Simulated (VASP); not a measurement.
# K2RbYF6 (Fm-3m) in VASP: a series of runs

Runs on K2RbYF6. Level: PBEsol. Tasks: single point, relaxation of cell and atoms.

Program: VASP 6.6.1. These are calculated values, not measurements. Logs are shortened: lines on timing, memory, paths and dates and some standing lists are left out, and cuts for length are marked.

## (1) The cell of the first run

The structure is cubic, space group Fm-3m (No. 225). The conventional cell has a = 9.503 Å, b = 9.503 Å, c = 9.503 Å, α = 90.00°, β = 90.00°, γ = 90.00°. K (site symmetry -43m) has 12 F at 3.37 Å and 4 Rb at 4.11 Å and 4 Y at 4.11 Å within 4.4 Å. Rb (site symmetry m-3m) has 6 F at 2.60 Å within 3.4 Å. Y (site symmetry m-3m) has 6 F at 2.15 Å within 2.8 Å. F (site symmetry 4mm) has 1 Y at 2.15 Å and 1 Rb at 2.60 Å within 2.8 Å.

## (2) Single point, PBEsol

INCAR reads:

```
PREC     = Accurate       # precision mode
ENCUT    = 520            # plane-wave cutoff, eV
EDIFF    = 1E-6           # SCF threshold, eV
ISMEAR   = 0              # smearing method
SIGMA    = 0.05           # smearing width, eV
LREAL    = False          # projectors in reciprocal space
LASPH    = True           # aspherical terms in the spheres
NELM     = 100            # most SCF steps
ALGO     = Normal         # electronic algorithm
ISIF     = 2              # what is computed and relaxed
LWAVE    = False          # write WAVECAR
LCHARG   = True           # write CHGCAR
GGA      = PS             # functional
LELF     = True           # ELF
LVHAR    = True         
NBANDS   = 51             # bands
```

KPOINTS reads:

```
regular mesh
0
Gamma
  4 4 4
```

POSCAR reads:

```
K2RbYF6
1.0
    0.0000000000      4.7515601377      4.7515601377
    4.7515601377      0.0000000000      4.7515601377
    4.7515601377      4.7515601377      0.0000000000
K Rb Y F
2 1 1 6
Direct
    0.7500000000      0.7500000000      0.7500000000
    0.2500000000      0.2500000000      0.2500000000
    0.5000000000      0.5000000000      0.5000000000
    0.0000000000      0.0000000000      0.0000000000
    0.7739530281      0.2260469719      0.2260469719
    0.2260469719      0.2260469719      0.7739530281
    0.2260469719      0.7739530281      0.7739530281
    0.2260469719      0.7739530281      0.2260469719
    0.7739530281      0.2260469719      0.7739530281
    0.7739530281      0.7739530281      0.2260469719
```

Potentials or basis: VASP PAW PBE potentials, release 64 (K_sv, Rb_sv, Y_sv, F).

Launch:

```
cat potpaw_PBE.64/K_sv/POTCAR potpaw_PBE.64/Rb_sv/POTCAR potpaw_PBE.64/Y_sv/POTCAR potpaw_PBE.64/F/POTCAR > POTCAR
mpirun -np 1 vasp_std > vasp.out
```

OUTCAR:

```text
PREC = Accurate
   ENCUT = 520
   EDIFF = 1E-6
   ISMEAR = 0
   LREAL = False
   LASPH = True
   NELM = 100
   ISIF = 2
   GGA = PS

 ion  position               nearest neighbor table
   1  0.750  0.750  0.750-   3 4.11   3 4.11   3 4.11   3 4.11
   2  0.250  0.250  0.250-   3 4.11   3 4.11   3 4.11   3 4.11
   3  0.500  0.500  0.500-   5 2.60   6 2.60   7 2.60   8 2.60   9 2.60  10 2.60   2 4.11   2 4.11
                             1 4.11   2 4.11   2 4.11   1 4.11   1 4.11   1 4.11   4 4.75   4 4.75
   4  0.000  0.000  0.000-   5 2.15   6 2.15   7 2.15   8 2.15   9 2.15  10 2.15   3 4.75   3 4.75
                             3 4.75   3 4.75   3 4.75   3 4.75
   5  0.774  0.226  0.226-   4 2.15   3 2.60
   6  0.226  0.226  0.774-   4 2.15   3 2.60
   7  0.226  0.774  0.774-   4 2.15   3 2.60
   8  0.226  0.774  0.226-   4 2.15   3 2.60
   9  0.774  0.226  0.774-   4 2.15   3 2.60
  10  0.774  0.774  0.226-   4 2.15   3 2.60

  LATTYP: Found a face centered cubic cell.
 ALAT       =     9.5031202754

  Lattice vectors:

 A1 = (   0.0000000000,   4.7515601377,   4.7515601377)
 A2 = (   4.7515601377,   0.0000000000,   4.7515601377)
 A3 = (   4.7515601377,   4.7515601377,   0.0000000000)

Analysis of symmetry for initial positions (statically):
=====================================================================
 Subroutine PRICEL returns:
 Original cell was already a primitive cell.

 Routine SETGRP: Setting up the symmetry group for a
 face centered cubic supercell.

 Subroutine GETGRP returns: Found 48 space group operations
 (whereof 48 operations were pure point group operations)
 out of a pool of 48 trial point group operations.

The static configuration has the point symmetry O_h .

Analysis of symmetry for dynamics (positions and initial velocities):
=====================================================================
 Subroutine PRICEL returns:
 Original cell was already a primitive cell.

 Routine SETGRP: Setting up the symmetry group for a
 face centered cubic supercell.

 Subroutine GETGRP returns: Found 48 space group operations
 (whereof 48 operations were pure point group operations)
 out of a pool of 48 trial point group operations.

The dynamic configuration has the point symmetry O_h .

 Subroutine INISYM returns: Found 48 space group operations
 (whereof 48 operations are pure point group operations),
 and found     1 'primitive' translations

----------------------------------------------------------------------------------------

                                     Primitive cell

  volume of cell :     214.5550

  direct lattice vectors                    reciprocal lattice vectors
     0.000000000  4.751560138  4.751560138    -0.105228596  0.105228596  0.105228596
     4.751560138  0.000000000  4.751560138     0.105228596 -0.105228596  0.105228596
     4.751560138  4.751560138  0.000000000     0.105228596  0.105228596 -0.105228596

  length of vectors
     6.719720789  6.719720789  6.719720789     0.182261274  0.182261274  0.182261274

  position of ions in fractional coordinates (direct lattice)
     0.750000000  0.750000000  0.750000000
     0.250000000  0.250000000  0.250000000
     0.500000000  0.500000000  0.500000000
     0.000000000  0.000000000  0.000000000
     0.773953028  0.226046972  0.226046972
     0.226046972  0.226046972  0.773953028
     0.226046972  0.773953028  0.773953028
     0.226046972  0.773953028  0.226046972
     0.773953028  0.226046972  0.773953028
     0.773953028  0.773953028  0.226046972

  ion indices of the primitive-cell ions
   primitive index   ion index
                 1           1
                 2           2
                 3           3
                 4           4
                 5           5
                 6           6
                 7           7
                 8           8
                 9           9
                10          10

----------------------------------------------------------------------------------------

 KPOINTS: regular mesh

Automatic generation of k-mesh.
 Grid dimensions read from file:
 generate k-points for:    4    4    4

 Generating k-lattice:

  Cartesian coordinates                     Fractional coordinates (reciprocal lattice)
    -0.026307149  0.026307149  0.026307149     0.250000000  0.000000000  0.000000000
     0.026307149 -0.026307149  0.026307149     0.000000000  0.250000000  0.000000000
     0.026307149  0.026307149 -0.026307149     0.000000000  0.000000000  0.250000000

  Length of vectors
     0.045565318  0.045565318  0.045565318

  Shift w.r.t. Gamma in fractional coordinates (k-lattice)
     0.000000000  0.000000000  0.000000000

 Subroutine IBZKPT returns following result:
 ===========================================

 Found      8 irreducible k-points:

 Following reciprocal coordinates:
            Coordinates               Weight
  0.000000  0.000000  0.000000      1.000000
  0.250000  0.000000  0.000000      8.000000
  0.500000  0.000000  0.000000      4.000000
  0.250000  0.250000  0.000000      6.000000
  0.500000  0.250000  0.000000     24.000000
 -0.250000  0.250000  0.000000     12.000000
  0.500000  0.500000  0.000000      3.000000
 -0.250000  0.500000  0.250000      6.000000
   k-points           NKPTS =      8   k-points in BZ     NKDIM =      8   number of bands    NBANDS=     51
   number of dos      NEDOS =    301   number of ions     NIONS =     10
   total plane-waves  NPLWV = 125000
   dimension x,y,z NGX =    50 NGY =   50 NGZ =   50
   dimension x,y,z NGXF=   100 NGYF=  100 NGZF=  100
   ions per type =               2   1   1   6
   NGX,Y,Z   is equivalent  to a cutoff of  12.37, 12.37, 12.37 a.u.
   NGXF,Y,Z  is equivalent  to a cutoff of  24.74, 24.74, 24.74 a.u.
 SYSTEM =  unknown system
   PREC   = accura    normal or accurate (medium, high low for compatibility)
   ISTART =      0    job   : 0-new  1-cont  2-samecut
   ICHARG =      2    charge: 1-file 2-atom 10-const
   ISPIN  =      1    spin polarized calculation?
   LNONCOLLINEAR =      F non collinear calculations
   LSORBIT =      F    spin-orbit coupling
   LASPH  =      T    aspherical Exc in radial PAW
   ENCUT  =  520.0 eV  38.22 Ry    6.18 a.u.  12.49 12.49 12.49*2*pi/ulx,y,z
   NELM   =    100;   NELMIN=  2; NELMDL= -5     # of ELM steps
   EDIFF  = 0.1E-05   stopping-criterion for ELM
   LREAL  =      F    real-space projection
   EDIFFG = 0.1E-04   stopping-criterion for IOM
   NSW    =      0    number of steps for IOM
   IBRION =     -1    ionic relax: 0-MD 1-quasi-New 2-CG
   NFREE  =      0    steps in history (QN), initial steepest desc. (CG)
   ISIF   =      2    stress and relaxation
   ISYM   =      2    0-nonsym 1-usesym 2-fastsym
   POTIM  = 0.5000    time-step for ionic-motion
   TEBEG  =    0.0;   TEEND  =   0.0 temperature during run
   PSTRESS=    0.0 pullay stress
   NELECT =      80.0000    total number of electrons
   NUPDOWN=      -1.0000    fix difference up-down
   EMIN   =  10.00;   EMAX   =-10.00  energy-range for DOS
   EFERMI =   0.00;   METHOD = LEGACY
   ISMEAR =     0;   SIGMA  =   0.05  broadening in eV -4-tet -1-fermi 0-gaus
   EFERMI_NEDOS =   21; number of points for ismear=-14 and -15
   IALGO  =     38    algorithm
   IMIX   =      4    mixing-type and parameters
     AMIX     =   0.40;   BMIX     =  1.00
     AMIX_MAG =   1.60;   BMIX_MAG =  1.00
  volume/ion in A,a.u.               =      21.46       144.79
  Fermi-wavevector in a.u.,A,eV,Ry     =   1.178307  2.226678 18.890442  1.388408
  Thomas-Fermi vector in A             =   2.314639
   LORBIT       =      0    0 simple, 1 ext, 2 COOP (PROOUT), +10 PAW based schemes
   GGA     = PS    functional components
   LHFCALC =     F    Hartree Fock is set to
   AEXX    =    0.0000 exact exchange contribution
   IVDW    =     0    specifies the selected vdW correction
   LEPSILON=     F    determine dielectric tensor
   LRPA    =     F    only Hartree local field effects (RPA)
 non-spin polarized calculation
 Gauss-broadening in eV      SIGMA  =   0.05
  energy-cutoff  :      520.00
  volume of cell :      214.56
 maximum number of plane-waves:      5817
 NGX is ok and might be reduce to    50
   NGX = 25   NGY = 25   NGZ = 25

 number of electron      79.9999996 magnetization

 Free energy of the ion-electron system (eV)
  ---------------------------------------------------
  ext. energy  EPLUGINS =         0.00000000
  ---------------------------------------------------
  free energy    TOTEN  =       -54.05157245 eV

  energy without entropy =      -54.05157245  energy(sigma->0) =      -54.05157245

 E-fermi :  -2.9363     XC(G=0):  -7.9437

 val. band max:       -3.2636970462   @ k =  -0.2500   0.5000   0.2500
 cond. band min:       2.3279655441   @ k =   0.0000   0.0000   0.0000
 fundamental gap:      5.5916625903
 Fermi energy:        -2.9363015178

 k-point     1 :       0.0000    0.0000    0.0000
  band No.  band energies     occupation
      1     -40.8114      2.00000
      2     -30.4185      2.00000
      3     -30.4150      2.00000
      4     -24.9207      2.00000
      5     -23.2115      2.00000
      6     -23.2115      2.00000
[... 43 lines left out ...]
     50       6.6626      0.00000
     51       6.6654      0.00000

 k-point     2 :       0.2500    0.0000    0.0000
  band No.  band energies     occupation
      1     -40.8114      2.00000
      2     -30.4179      2.00000
      3     -30.4155      2.00000
      4     -24.9255      2.00000
      5     -23.2072      2.00000
      6     -23.2072      2.00000
[... 316 lines left out ...]
 k-point     8 :      -0.2500    0.5000    0.2500
  band No.  band energies     occupation
      1     -40.8114      2.00000
      2     -30.4166      2.00000
      3     -30.4166      2.00000
      4     -24.9239      2.00000
      5     -23.2130      2.00000
      6     -23.2130      2.00000
[... 43 lines left out ...]
     50       6.7905      0.00000
     51       6.8513      0.00000

------------------------ aborting loop because EDIFF is reached ----------------------------------------

  FORCE on cell =-STRESS in cart. coord.  units (eV):
  Direction    XX          YY          ZZ          XY          YZ          ZX
  --------------------------------------------------------------------------------------
  -------------------------------------------------------------------------------------
  Total       -0.0634738     -0.0634738     -0.0634738     -0.0000000     -0.0000000      0.0000000
  in kB       -0.4739869     -0.4739869     -0.4739869     -0.0000000     -0.0000000      0.0000000
  external PRESSURE =      -0.4739869 kB  Pullay stress =       0.0000000 kB

 VOLUME and BASIS-vectors are now :
 -----------------------------------------------------------------------------
  energy-cutoff  :      520.00
  volume of cell :      214.56
      direct lattice vectors                 reciprocal lattice vectors
     0.000000000  4.751560138  4.751560138    -0.105228596  0.105228596  0.105228596
     4.751560138  0.000000000  4.751560138     0.105228596 -0.105228596  0.105228596
     4.751560138  4.751560138  0.000000000     0.105228596  0.105228596 -0.105228596

 POSITION                                       TOTAL-FORCE (eV/Angst)
 -----------------------------------------------------------------------------------
      7.12734      7.12734      7.12734         0.000000     -0.000000      0.000000
      2.37578      2.37578      2.37578         0.000000     -0.000000     -0.000000
      4.75156      4.75156      4.75156        -0.000000     -0.000000      0.000000
      0.00000      0.00000      0.00000        -0.000000     -0.000000     -0.000000
      2.14815      4.75156      4.75156         0.005250     -0.000000      0.000000
      4.75156      4.75156      2.14815        -0.000000     -0.000000      0.005250
      7.35497      4.75156      4.75156        -0.005250     -0.000000      0.000000
      4.75156      2.14815      4.75156        -0.000000      0.005250      0.000000
      4.75156      7.35497      4.75156        -0.000000     -0.005250      0.000000
      4.75156      4.75156      7.35497        -0.000000     -0.000000     -0.005250
 -----------------------------------------------------------------------------------
    total drift:                                0.000000      0.000000     -0.000000

  FREE ENERGIE OF THE ION-ELECTRON SYSTEM (eV)
  ---------------------------------------------------
  free  energy   TOTEN  =       -54.0515724538 eV

  energy  without entropy=      -54.0515724538  energy(sigma->0) =      -54.05157245
```

Run time: 1.9 min. Hardware: 1 thread of Intel Xeon Platinum 8488C (Sapphire Rapids), shared host; peak memory 0.39 GiB.

What came out:

* Free energy: -54.0516 eV
* Pressure: 0.0 GPa
* Largest force: 0.005 eV/Å
* Band gap on the k mesh: 5.59 eV (least direct gap 5.60 eV)

Forces in eV/Å, atoms in the order of the input:
```
K    0.000  0.000  0.000
K    0.000  0.000  0.000
Rb   0.000  0.000  0.000
Y    0.000  0.000  0.000
F    0.005  0.000  0.000
F    0.000  0.000  0.005
F   -0.005  0.000  0.000
F    0.000  0.005  0.000
F    0.000 -0.005  0.000
F    0.000  0.000 -0.005
```

Caveat: the PAW data sets were made with another functional, which shifts forces and pressure a little.

## (3) Single point, PBEsol

INCAR reads:

```
PREC = Accurate ; ENCUT = 520
EDIFF = 1E-6 ; ISMEAR = 0
SIGMA = 0.02 ; LREAL = False
LASPH = True ; NELM = 100
ALGO = Normal ; ISIF = 2
LWAVE = False ; LCHARG = False
GGA = PS ; NBANDS = 51
```

KPOINTS reads:

```
Automatic mesh
0
Gamma
  4 4 4
```

POSCAR is that of step 2.

Potentials or basis: VASP PAW PBE potentials, release 64 (K_sv, Rb_sv, Y_sv, F).

Launch:

```
cat potpaw_PBE.64/K_sv/POTCAR potpaw_PBE.64/Rb_sv/POTCAR potpaw_PBE.64/Y_sv/POTCAR potpaw_PBE.64/F/POTCAR > POTCAR
mpirun -np 1 vasp_std > vasp.out
```

OUTCAR:

```text
PREC = Accurate
   ENCUT = 520
   EDIFF = 1E-6
   ISMEAR = 0
   LREAL = False
   LASPH = True
   NELM = 100
   ISIF = 2
   GGA = PS

 ion  position               nearest neighbor table
   1  0.750  0.750  0.750-   3 4.11   3 4.11   3 4.11   3 4.11
   2  0.250  0.250  0.250-   3 4.11   3 4.11   3 4.11   3 4.11
   3  0.500  0.500  0.500-   5 2.60   6 2.60   7 2.60   8 2.60   9 2.60  10 2.60   2 4.11   2 4.11
                             1 4.11   2 4.11   2 4.11   1 4.11   1 4.11   1 4.11   4 4.75   4 4.75
[... 639 lines left out ...]
  external PRESSURE =      -0.4739866 kB  Pullay stress =       0.0000000 kB

 VOLUME and BASIS-vectors are now :
 -----------------------------------------------------------------------------
  energy-cutoff  :      520.00
  volume of cell :      214.56
      direct lattice vectors                 reciprocal lattice vectors
     0.000000000  4.751560138  4.751560138    -0.105228596  0.105228596  0.105228596
     4.751560138  0.000000000  4.751560138     0.105228596 -0.105228596  0.105228596
     4.751560138  4.751560138  0.000000000     0.105228596  0.105228596 -0.105228596

 POSITION                                       TOTAL-FORCE (eV/Angst)
 -----------------------------------------------------------------------------------
      7.12734      7.12734      7.12734         0.000000      0.000000      0.000000
      2.37578      2.37578      2.37578         0.000000      0.000000      0.000000
      4.75156      4.75156      4.75156         0.000000      0.000000      0.000000
      0.00000      0.00000      0.00000         0.000000     -0.000000      0.000000
      2.14815      4.75156      4.75156         0.005250      0.000000      0.000000
      4.75156      4.75156      2.14815         0.000000      0.000000      0.005250
      7.35497      4.75156      4.75156        -0.005250      0.000000      0.000000
      4.75156      2.14815      4.75156         0.000000      0.005250      0.000000
      4.75156      7.35497      4.75156         0.000000     -0.005250      0.000000
      4.75156      4.75156      7.35497         0.000000      0.000000     -0.005250
 -----------------------------------------------------------------------------------
    total drift:                                0.000000      0.000000     -0.000000

  FREE ENERGIE OF THE ION-ELECTRON SYSTEM (eV)
  ---------------------------------------------------
  free  energy   TOTEN  =       -54.0515724539 eV

  energy  without entropy=      -54.0515724539  energy(sigma->0) =      -54.05157245
```

OSZICAR:

```text
N       E                     dE             d eps       ncg     rms          rms(c)
DAV:   1     0.656944574398E+03    0.65694E+03   -0.41423E+04   824   0.147E+03
DAV:   2    -0.844935421878E+01   -0.66539E+03   -0.64600E+03  1016   0.387E+02
DAV:   3    -0.579748810799E+02   -0.49526E+02   -0.49292E+02  1128   0.103E+02
DAV:   4    -0.606053740845E+02   -0.26305E+01   -0.26268E+01  1261   0.180E+01
DAV:   5    -0.606607749388E+02   -0.55401E-01   -0.55394E-01  1096   0.250E+00    0.419E+01
DAV:   6    -0.542890681269E+02    0.63717E+01   -0.25835E+01   867   0.240E+01    0.356E+01
DAV:   7    -0.541457233243E+02    0.14334E+00   -0.19620E+00  1077   0.586E+00    0.205E+01
DAV:   8    -0.540536683260E+02    0.92055E-01   -0.32817E-01   941   0.346E+00    0.137E+00
DAV:   9    -0.540489706886E+02    0.46976E-02   -0.67457E-02  1077   0.118E+00    0.358E-01
DAV:  10    -0.540506856423E+02   -0.17150E-02   -0.96815E-03  1101   0.560E-01    0.190E-01
DAV:  11    -0.540514869164E+02   -0.80127E-03   -0.35648E-03  1056   0.261E-01    0.149E-01
DAV:  12    -0.540515698409E+02   -0.82925E-04   -0.45689E-04  1104   0.972E-02    0.324E-02
DAV:  13    -0.540515716082E+02   -0.17673E-05   -0.35363E-05  1221   0.265E-02    0.173E-02
DAV:  14    -0.540515724539E+02   -0.84573E-06   -0.76825E-06  1136   0.135E-02
   1 F= -.54051572E+02 E0= -.54051572E+02  d E =-.445361E-35
```

stdout:

```text
POSCAR found type information on POSCAR K RbY F
 POSCAR found :  4 types and      10 ions
 scaLAPACK will be used
 -----------------------------------------------------------------------------
|                                                                             |
|                                                                             |
|     You enforced a specific xc type in the INCAR file but a different       |
|     I HOPE YOU KNOW WHAT YOU ARE DOING!                                     |
|                                                                             |
 -----------------------------------------------------------------------------

 LDA part: xc-table for (Slater+PW92), standard interpolation
 POSCAR, INCAR and KPOINTS ok, starting setup
 FFT: planning ... GRIDC
 FFT: planning ... GRID_SOFT
 FFT: planning ... GRID
 WAVECAR not read
 entering main loop
```

It took 1.8 min on 1 thread of Intel Xeon Platinum 8488C (Sapphire Rapids), shared host; peak memory 0.39 GiB.

What came out:

* Free energy: -54.0516 eV
* Pressure: 0.0 GPa
* Largest force: 0.005 eV/Å
* Band gap on the k mesh: 5.59 eV (least direct gap 5.60 eV)

Forces on the atoms (eV/Å):
```
K    0.000  0.000  0.000
K    0.000  0.000  0.000
Rb   0.000  0.000  0.000
Y    0.000  0.000  0.000
F    0.005  0.000  0.000
F    0.000  0.000  0.005
F   -0.005  0.000  0.000
F    0.000  0.005  0.000
F    0.000 -0.005  0.000
F    0.000  0.000 -0.005
```

Levels at points of the mesh, in eV from the valence-band top:
```
           k point  band 36  band 37  band 38  band 39  band 40  band 41  band 42  band 43  band 44  band 45
(0.00, 0.00, 0.00)    -0.08    -0.08    -0.01    -0.01    -0.01     5.59     8.55     8.55     8.55     8.71
(0.50, 0.00, 0.00)    -0.39    -0.37    -0.17    -0.17    -0.15     7.28     7.33     8.72     8.72     8.77
(0.50, 0.50, 0.00)    -0.31    -0.08     0.00     0.00     0.00     7.45     8.08     8.38     8.77     8.77
```

Caveat: the PAW data sets were made with another functional, which shifts forces and pressure a little.

(Part 1 of 2 ends here.)
